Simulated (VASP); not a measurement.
# TaO3 (Pm-3m) in VASP: notebook, part 2 of 2

VASP 6.6.1. The steps go on from the part before.

## Step 3: Single point, r2SCAN, collinear spin, ferromagnetic start (15.60 Å³/atom)

This run uses another cell than the first one, of 15.60 Å³/atom.

Input file POSCAR:

```
TaO3
1.0
    3.9665305334      0.0000000000      0.0000000000
    0.0000000000      3.9665305334      0.0000000000
    0.0000000000      0.0000000000      3.9665305334
Ta O
1 3
Direct
    0.5000000000      0.5000000000      0.5000000000
    0.0000000000      0.5000000000      0.5000000000
    0.5000000000      0.5000000000      0.0000000000
    0.5000000000      0.0000000000      0.5000000000
```

Input file INCAR.step1:

```
SYSTEM = TaO3
PREC     = Accurate       ! precision mode
ENCUT    = 520            ! plane-wave cutoff, eV
ISMEAR   = 0              ! smearing method
SIGMA    = 0.1            ! smearing width, eV
LREAL    = .FALSE.        ! projectors in reciprocal space
LASPH    = .TRUE.         ! aspherical terms in the spheres
NELM     = 150            ! most SCF steps
ISPIN    = 2              ! spin polarisation
MAGMOM   = 0 0.38 0.38 0.38 ! initial moments
LMAXMIX  = 4              ! l up to which the mixer works
NBANDS   = 26             ! bands
GGA      = PE             ! functional
ALGO     = Normal         ! electronic algorithm
EDIFF    = 1E-4           ! SCF threshold, eV
LWAVE    = .TRUE.         ! write WAVECAR
LCHARG   = .FALSE.        ! write CHGCAR
```

Input file INCAR.step2:

```
SYSTEM = TaO3
PREC     = Accurate       ! precision mode
ENCUT    = 520            ! plane-wave cutoff, eV
EDIFF    = 1E-6           ! SCF threshold, eV
ISMEAR   = 0              ! smearing method
SIGMA    = 0.1            ! smearing width, eV
LREAL    = .FALSE.        ! projectors in reciprocal space
LASPH    = .TRUE.         ! aspherical terms in the spheres
NELM     = 150            ! most SCF steps
ALGO     = Normal         ! electronic algorithm
ISIF     = 2              ! what is computed and relaxed
LWAVE    = .FALSE.        ! write WAVECAR
LCHARG   = .TRUE.         ! write CHGCAR
ISPIN    = 2              ! spin polarisation
MAGMOM   = 0 0.38 0.38 0.38 ! initial moments
LORBIT   = 11             ! projections on sites
LMAXMIX  = 4              ! l up to which the mixer works
METAGGA  = R2SCAN         ! meta-GGA
LMIXTAU  = .TRUE.       
LELF     = .TRUE.         ! ELF
LVHAR    = .TRUE.       
NBANDS   = 26             ! bands
ISTART   = 1
```

Input file KPOINTS:

```
Automatic mesh
0
G
  10 10 10
  0 0 0
```

Potentials or basis: VASP PAW PBE potentials, release 64 (Ta_pv, O).

Started as:

```bash
$ cat potpaw_PBE.64/Ta_pv/POTCAR potpaw_PBE.64/O/POTCAR > POTCAR
$ cp INCAR.step1 INCAR
$ mpirun -np 1 vasp_std > vasp.out
$ cp INCAR.step2 INCAR
$ mpirun -np 1 vasp_std > vasp.out
```

OUTCAR:

```text
SYSTEM = TaO3
   PREC = Accurate
   ENCUT = 520
   EDIFF = 1E-6
   ISMEAR = 0
   LREAL = .FALSE.
   LASPH = .TRUE.
   NELM = 150
   ISIF = 2
   ISPIN = 2
   LORBIT = 11
   METAGGA = R2SCAN
   ISTART = 1

 ion  position               nearest neighbor table
   1  0.500  0.500  0.500-   2 1.98   3 1.98   4 1.98   3 1.98   4 1.98   2 1.98
   2  0.000  0.500  0.500-   1 1.98   1 1.98
   3  0.500  0.500  0.000-   1 1.98   1 1.98
   4  0.500  0.000  0.500-   1 1.98   1 1.98

  LATTYP: Found a simple cubic cell.
 ALAT       =     3.9665305334

  Lattice vectors:

 A1 = (   3.9665305334,   0.0000000000,   0.0000000000)
 A2 = (   0.0000000000,   3.9665305334,   0.0000000000)
 A3 = (   0.0000000000,   0.0000000000,   3.9665305334)

Analysis of symmetry for initial positions (statically):
[... 1617 lines left out ...]

 POSITION                                       TOTAL-FORCE (eV/Angst)
 -----------------------------------------------------------------------------------
      1.98327      1.98327      1.98327         0.000000      0.000000      0.000000
      0.00000      1.98327      1.98327         0.000000      0.000000      0.000000
      1.98327      1.98327      0.00000         0.000000      0.000000      0.000000
      1.98327      0.00000      1.98327         0.000000      0.000000      0.000000
 -----------------------------------------------------------------------------------
    total drift:                                0.000000      0.000000     -0.000000

  FREE ENERGIE OF THE ION-ELECTRON SYSTEM (eV)
  ---------------------------------------------------
  free  energy   TOTEN  =       -76.1034221740 eV

  energy  without entropy=      -76.0918601003  energy(sigma->0) =      -76.09764114

 total charge

# of ion       s       p       d       tot
------------------------------------------
    1        0.358   6.357   1.993   8.708
    2        1.581   3.447   0.000   5.029
    3        1.581   3.447   0.000   5.029
    4        1.581   3.447   0.000   5.029
--------------------------------------------------
tot          5.102  16.698   1.993  23.794

 magnetization (x)

# of ion       s       p       d       tot
------------------------------------------
    1       -0.006  -0.009  -0.129  -0.144
    2        0.006   0.329   0.000   0.335
    3        0.006   0.329   0.000   0.335
    4        0.006   0.329   0.000   0.335
--------------------------------------------------
tot          0.012   0.978  -0.129   0.861
```

OUTCAR.step1:

```text
SYSTEM = TaO3
   PREC = Accurate
   ENCUT = 520
   ISMEAR = 0
   LREAL = .FALSE.
   LASPH = .TRUE.
   NELM = 150
[... 1641 lines left out ...]
      0.00000      1.98327      1.98327         0.000000      0.000000      0.000000
      1.98327      1.98327      0.00000         0.000000      0.000000      0.000000
      1.98327      0.00000      1.98327         0.000000      0.000000      0.000000
 -----------------------------------------------------------------------------------
    total drift:                                0.000000      0.000000     -0.000000

  FREE ENERGIE OF THE ION-ELECTRON SYSTEM (eV)
  ---------------------------------------------------
  free  energy   TOTEN  =       -35.7495323542 eV

  energy  without entropy=      -35.7367202258  energy(sigma->0) =      -35.74312629
```

OSZICAR.step1:

```text
N       E                     dE             d eps       ncg     rms          rms(c)
DAV:   1     0.218020265656E+03    0.21802E+03   -0.15508E+04  5824   0.106E+03
DAV:   2    -0.292027299134E+02   -0.24722E+03   -0.23729E+03  7180   0.309E+02
DAV:   3    -0.418366820874E+02   -0.12634E+02   -0.12458E+02  6846   0.692E+01
DAV:   4    -0.419453202102E+02   -0.10864E+00   -0.10858E+00  7030   0.717E+00
DAV:   5    -0.419464054585E+02   -0.10852E-02   -0.10852E-02  6898   0.711E-01    0.352E+01
DAV:   6    -0.358853688192E+02    0.60610E+01   -0.16328E+01  6182   0.317E+01    0.121E+01
DAV:   7    -0.357845488515E+02    0.10082E+00   -0.76867E-01  6672   0.642E+00    0.940E+00
DAV:   8    -0.357572444253E+02    0.27304E-01   -0.30839E-01  6824   0.448E+00    0.372E+00
DAV:   9    -0.357518211344E+02    0.54233E-02   -0.31471E-02  7074   0.147E+00    0.681E-01
DAV:  10    -0.357493695016E+02    0.24516E-02   -0.55915E-03  6980   0.534E-01    0.258E-01
DAV:  11    -0.357495176839E+02   -0.14818E-03   -0.14253E-03  6352   0.256E-01    0.843E-02
DAV:  12    -0.357495323542E+02   -0.14670E-04   -0.89806E-05  4886   0.780E-02
   1 F= -.35749532E+02 E0= -.35743126E+02  d E =-.128121E-01  mag=     0.9847
```

It took 8.8 min on 1 thread of Intel Xeon Platinum 8375C at 2.90GHz (Ice Lake), shared host; peak memory 0.28 GiB.

Results:

```yaml
Free_energy: -76.1034 eV
Pressure: -5.0 GPa
Band_gap_on_the_k_mesh: zero (filled and empty bands overlap)
Net_moment: 1.00 μB per cell
Site_moments: Ta -0.14; O +0.34 μB
Valence_electrons_inside_the_program's_atomic_spheres: Ta 8.71; O 5.03
```

Levels at points of the mesh, in eV from the Fermi level:
Spin up:
```csv
k point,band 11,band 12,band 13,band 14,band 15,band 16,band 17,band 18,band 19,band 20
"(0.00, 0.00, 0.00)",-1.34,-1.34,-1.03,-1.03,-1.03,3.30,3.30,3.30,7.08,7.42
"(0.50, 0.00, 0.00)",-2.34,-2.33,-1.55,-1.11,-1.11,3.37,5.70,5.70,7.44,9.40
"(0.50, 0.50, 0.00)",-2.70,-1.90,-1.90,-1.84,-0.41,5.74,5.74,7.17,8.59,10.89
"(0.50, 0.50, 0.50)",-4.38,-4.38,-0.40,-0.40,-0.40,7.20,7.20,7.20,9.71,11.30
```
Spin down:
| k point | band 10 | band 11 | band 12 | band 13 | band 14 | band 15 | band 16 | band 17 | band 18 | band 19 |
| --- | --- | --- | --- | --- | --- | --- | --- | --- | --- | --- |
| (0.00, 0.00, 0.00) | -0.31 | -0.31 | -0.31 | -0.31 | -0.31 | -0.31 | 3.12 | 3.12 | 3.12 | 7.16 |
| (0.50, 0.00, 0.00) | -1.87 | -1.87 | -1.47 | -0.56 | -0.29 | -0.29 | 3.18 | 5.91 | 5.91 | 7.48 |
| (0.50, 0.50, 0.00) | -2.00 | -2.00 | -1.54 | -0.97 | -0.97 | 0.73 | 5.95 | 5.95 | 7.36 | 8.65 |
| (0.50, 0.50, 0.50) | -3.80 | -3.80 | -3.80 | 0.74 | 0.74 | 0.74 | 7.39 | 7.39 | 7.39 | 9.69 |

Caveat: the cell stands under tension; the PAW data sets were made with another functional, which shifts forces and pressure a little; spin-orbit coupling is left out, which moves the levels of the heavy elements.

## Step 4: Single point, r2SCAN, collinear spin, ferromagnetic start (16.06 Å³/atom)

This run uses another cell than the first one, of 16.06 Å³/atom.

Input file POSCAR:

```
TaO3
1.0
    4.0046725899      0.0000000000      0.0000000000
    0.0000000000      4.0046725899      0.0000000000
    0.0000000000      0.0000000000      4.0046725899
Ta O
1 3
Direct
    0.5000000000      0.5000000000      0.5000000000
    0.0000000000      0.5000000000      0.5000000000
    0.5000000000      0.5000000000      0.0000000000
    0.5000000000      0.0000000000      0.5000000000
```

Input file INCAR.step1:

```
SYSTEM = TaO3
  PREC = Accurate
  ENCUT = 520
  ISMEAR = 0
  SIGMA = 0.1
  LREAL = .FALSE.
  LASPH = .TRUE.
  NELM = 150
  ISPIN = 2
  MAGMOM = 0 0.38 0.38 0.38
  LMAXMIX = 4
  NBANDS = 26
  GGA = PE
  ALGO = Normal
  EDIFF = 1E-4
  LWAVE = .TRUE.
  LCHARG = .FALSE.
```

Input file INCAR.step2:

```
SYSTEM = TaO3
  PREC = Accurate
  ENCUT = 520
  EDIFF = 1E-6
  ISMEAR = 0
  SIGMA = 0.1
  LREAL = .FALSE.
  LASPH = .TRUE.
  NELM = 150
  ALGO = Normal
  ISIF = 2
  LWAVE = .FALSE.
  LCHARG = .TRUE.
  ISPIN = 2
  MAGMOM = 0 0.38 0.38 0.38
  LORBIT = 11
  LMAXMIX = 4
  METAGGA = R2SCAN
  LMIXTAU = .TRUE.
  LELF = .TRUE.
  LVHAR = .TRUE.
  NBANDS = 26
  ISTART = 1
```

Input file KPOINTS:

```
regular mesh
0
G
  10 10 10
  0 0 0
```

Started as:

```bash
$ cat potpaw_PBE.64/Ta_pv/POTCAR potpaw_PBE.64/O/POTCAR > POTCAR
$ cp INCAR.step1 INCAR
$ mpirun -np 1 vasp_std > vasp.out
$ cp INCAR.step2 INCAR
$ mpirun -np 1 vasp_std > vasp.out
```

Run time: 8.9 min. Hardware: 1 thread of Intel Xeon Platinum 8375C at 2.90GHz (Ice Lake), shared host; peak memory 0.29 GiB.

It converged, with:

| Quantity | Value |
| --- | --- |
| Free energy | -76.0207 eV |
| Pressure | -9.9 GPa |
| Band gap on the k mesh | zero (filled and empty bands overlap) |
| Net moment | 1.00 μB per cell |
| Site moments | Ta -0.15; O +0.34 μB |
| Valence electrons inside the program's atomic spheres | Ta 8.63; O 5.01 |

Levels at points of the mesh, in eV from the Fermi level:
Spin up:
```tsv
k point	band 11	band 12	band 13	band 14	band 15	band 16	band 17	band 18	band 19	band 20
(0.00, 0.00, 0.00)	-1.33	-1.33	-1.06	-1.06	-1.06	3.19	3.19	3.19	6.98	7.05
(0.50, 0.00, 0.00)	-2.37	-2.28	-1.53	-1.14	-1.14	3.25	5.47	5.47	7.07	9.01
(0.50, 0.50, 0.00)	-2.64	-1.92	-1.87	-1.87	-0.44	5.51	5.51	6.87	8.17	10.81
(0.50, 0.50, 0.50)	-4.26	-4.26	-0.43	-0.43	-0.43	6.89	6.89	6.89	9.71	11.05
```
Spin down:
```csv
k point,band 12,band 13,band 14,band 15,band 16,band 17
"(0.00, 0.00, 0.00)",-0.32,-0.29,-0.29,-0.29,2.99,2.99
"(0.50, 0.00, 0.00)",-1.42,-0.53,-0.29,-0.29,3.05,5.67
"(0.50, 0.50, 0.00)",-1.62,-0.93,-0.93,0.70,5.70,5.70
"(0.50, 0.50, 0.50)",-3.68,0.71,0.71,0.71,7.07,7.07
```

Caveat: the cell stands under tension; the PAW data sets were made with another functional, which shifts forces and pressure a little; spin-orbit coupling is left out, which moves the levels of the heavy elements.

## Step 5: Single point, r2SCAN, collinear spin, ferromagnetic start

Input file POSCAR:

```
TaO3
1.0
    3.9276404689      0.0000000000      0.0000000000
    0.0000000000      3.9276404689      0.0000000000
    0.0000000000      0.0000000000      3.9276404689
Ta O
1 3
Direct
    0.5000000000      0.5000000000      0.5000000000
    0.0000000000      0.5000000000      0.5000000000
    0.5000000000      0.5000000000      0.0000000000
    0.5000000000      0.0000000000      0.5000000000
```

Input file INCAR.step1:

```
SYSTEM = TaO3
PREC = Accurate ; ENCUT = 520
ISMEAR = 0 ; SIGMA = 0.1
LREAL = .FALSE. ; LASPH = .TRUE.
NELM = 150 ; ISPIN = 2
MAGMOM = 0 0.38 0.38 0.38 ; LMAXMIX = 4
NBANDS = 26 ; GGA = PE
ALGO = Normal ; EDIFF = 1E-4
LWAVE = .TRUE. ; LCHARG = .FALSE.
```

Input file INCAR.step2:

```
SYSTEM = TaO3
PREC = Accurate ; ENCUT = 520
EDIFF = 1E-6 ; ISMEAR = 0
SIGMA = 0.1 ; LREAL = .FALSE.
LASPH = .TRUE. ; NELM = 150
ALGO = Normal ; ISIF = 2
LWAVE = .FALSE. ; LCHARG = .FALSE.
ISPIN = 2 ; MAGMOM = 0 0.38 0.38 0.38
LORBIT = 11 ; LMAXMIX = 4
METAGGA = R2SCAN ; LMIXTAU = .TRUE.
NBANDS = 26 ; ISTART = 1
```

Input file KPOINTS:

```
Automatic mesh
0
G
  10 10 10
  0 0 0
```

Started as:

```bash
$ cat potpaw_PBE.64/Ta_pv/POTCAR potpaw_PBE.64/O/POTCAR > POTCAR
$ cp INCAR.step1 INCAR
$ mpirun -np 1 vasp_std > vasp.out
$ cp INCAR.step2 INCAR
$ mpirun -np 1 vasp_std > vasp.out
```

Wall time 6.8 min (1 thread of Oxide Virtual Turin-like, shared host); peak memory 0.25 GiB.

It converged, with:

```yaml
Free_energy: -76.1259 eV
Pressure: 0.8 GPa
Band_gap_on_the_k_mesh: zero (filled and empty bands overlap)
Net_moment: 1.00 μB per cell
Site_moments: Ta -0.14; O +0.33 μB
Valence_electrons_inside_the_program's_atomic_spheres: Ta 8.79; O 5.05
```

Levels at points of the mesh, in eV from the Fermi level:
Spin up:
```csv
k point,band 12,band 13,band 14,band 15,band 16,band 17,band 18,band 19
"(0.00, 0.00, 0.00)",-1.35,-0.98,-0.98,-0.98,3.42,3.42,3.42,7.17
"(0.50, 0.00, 0.00)",-2.30,-1.57,-1.07,-1.07,3.49,5.94,5.94,7.83
"(0.50, 0.50, 0.00)",-1.93,-1.93,-1.75,-0.37,5.99,5.99,7.48,9.04
"(0.50, 0.50, 0.50)",-4.51,-0.36,-0.36,-0.36,7.52,7.52,7.52,9.70
```
Spin down:
```tsv
k point	band 12	band 13	band 14	band 15	band 16	band 17
(0.00, 0.00, 0.00)	-0.32	-0.29	-0.29	-0.29	3.25	3.25
(0.50, 0.00, 0.00)	-1.53	-0.59	-0.28	-0.28	3.32	6.17
(0.50, 0.50, 0.00)	-1.45	-1.01	-1.01	0.76	6.20	6.20
(0.50, 0.50, 0.50)	-3.93	0.77	0.77	0.77	7.71	7.71
```

Caveat: the PAW data sets were made with another functional, which shifts forces and pressure a little; spin-orbit coupling is left out, which moves the levels of the heavy elements.

## Step 6: Summary

```csv
cell,gap on the mesh (eV),pressure (GPa),moment (μB)
"a = 3.928 Å, 4 atoms",none,0.8,1.00
"a = 3.967 Å, 4 atoms",none,-5.0,1.00
"a = 4.005 Å, 4 atoms",none,-9.9,1.00
```

Alike in all rows: task single point; level r2SCAN; potentials or basis VASP PAW PBE potentials, release 64 (Ta_pv, O); spin collinear, ferromagnetic start; k mesh 10 × 10 × 10; cutoff (eV) 520; smearing gaussian 0.1 eV.

Caveats: the PAW data sets were made with another functional, which shifts forces and pressure a little; spin-orbit coupling is left out, which moves the levels of the heavy elements; the cell stands under tension (at least some runs).

Total energies depend on the potentials used, so only differences within one code and one set of settings carry meaning.
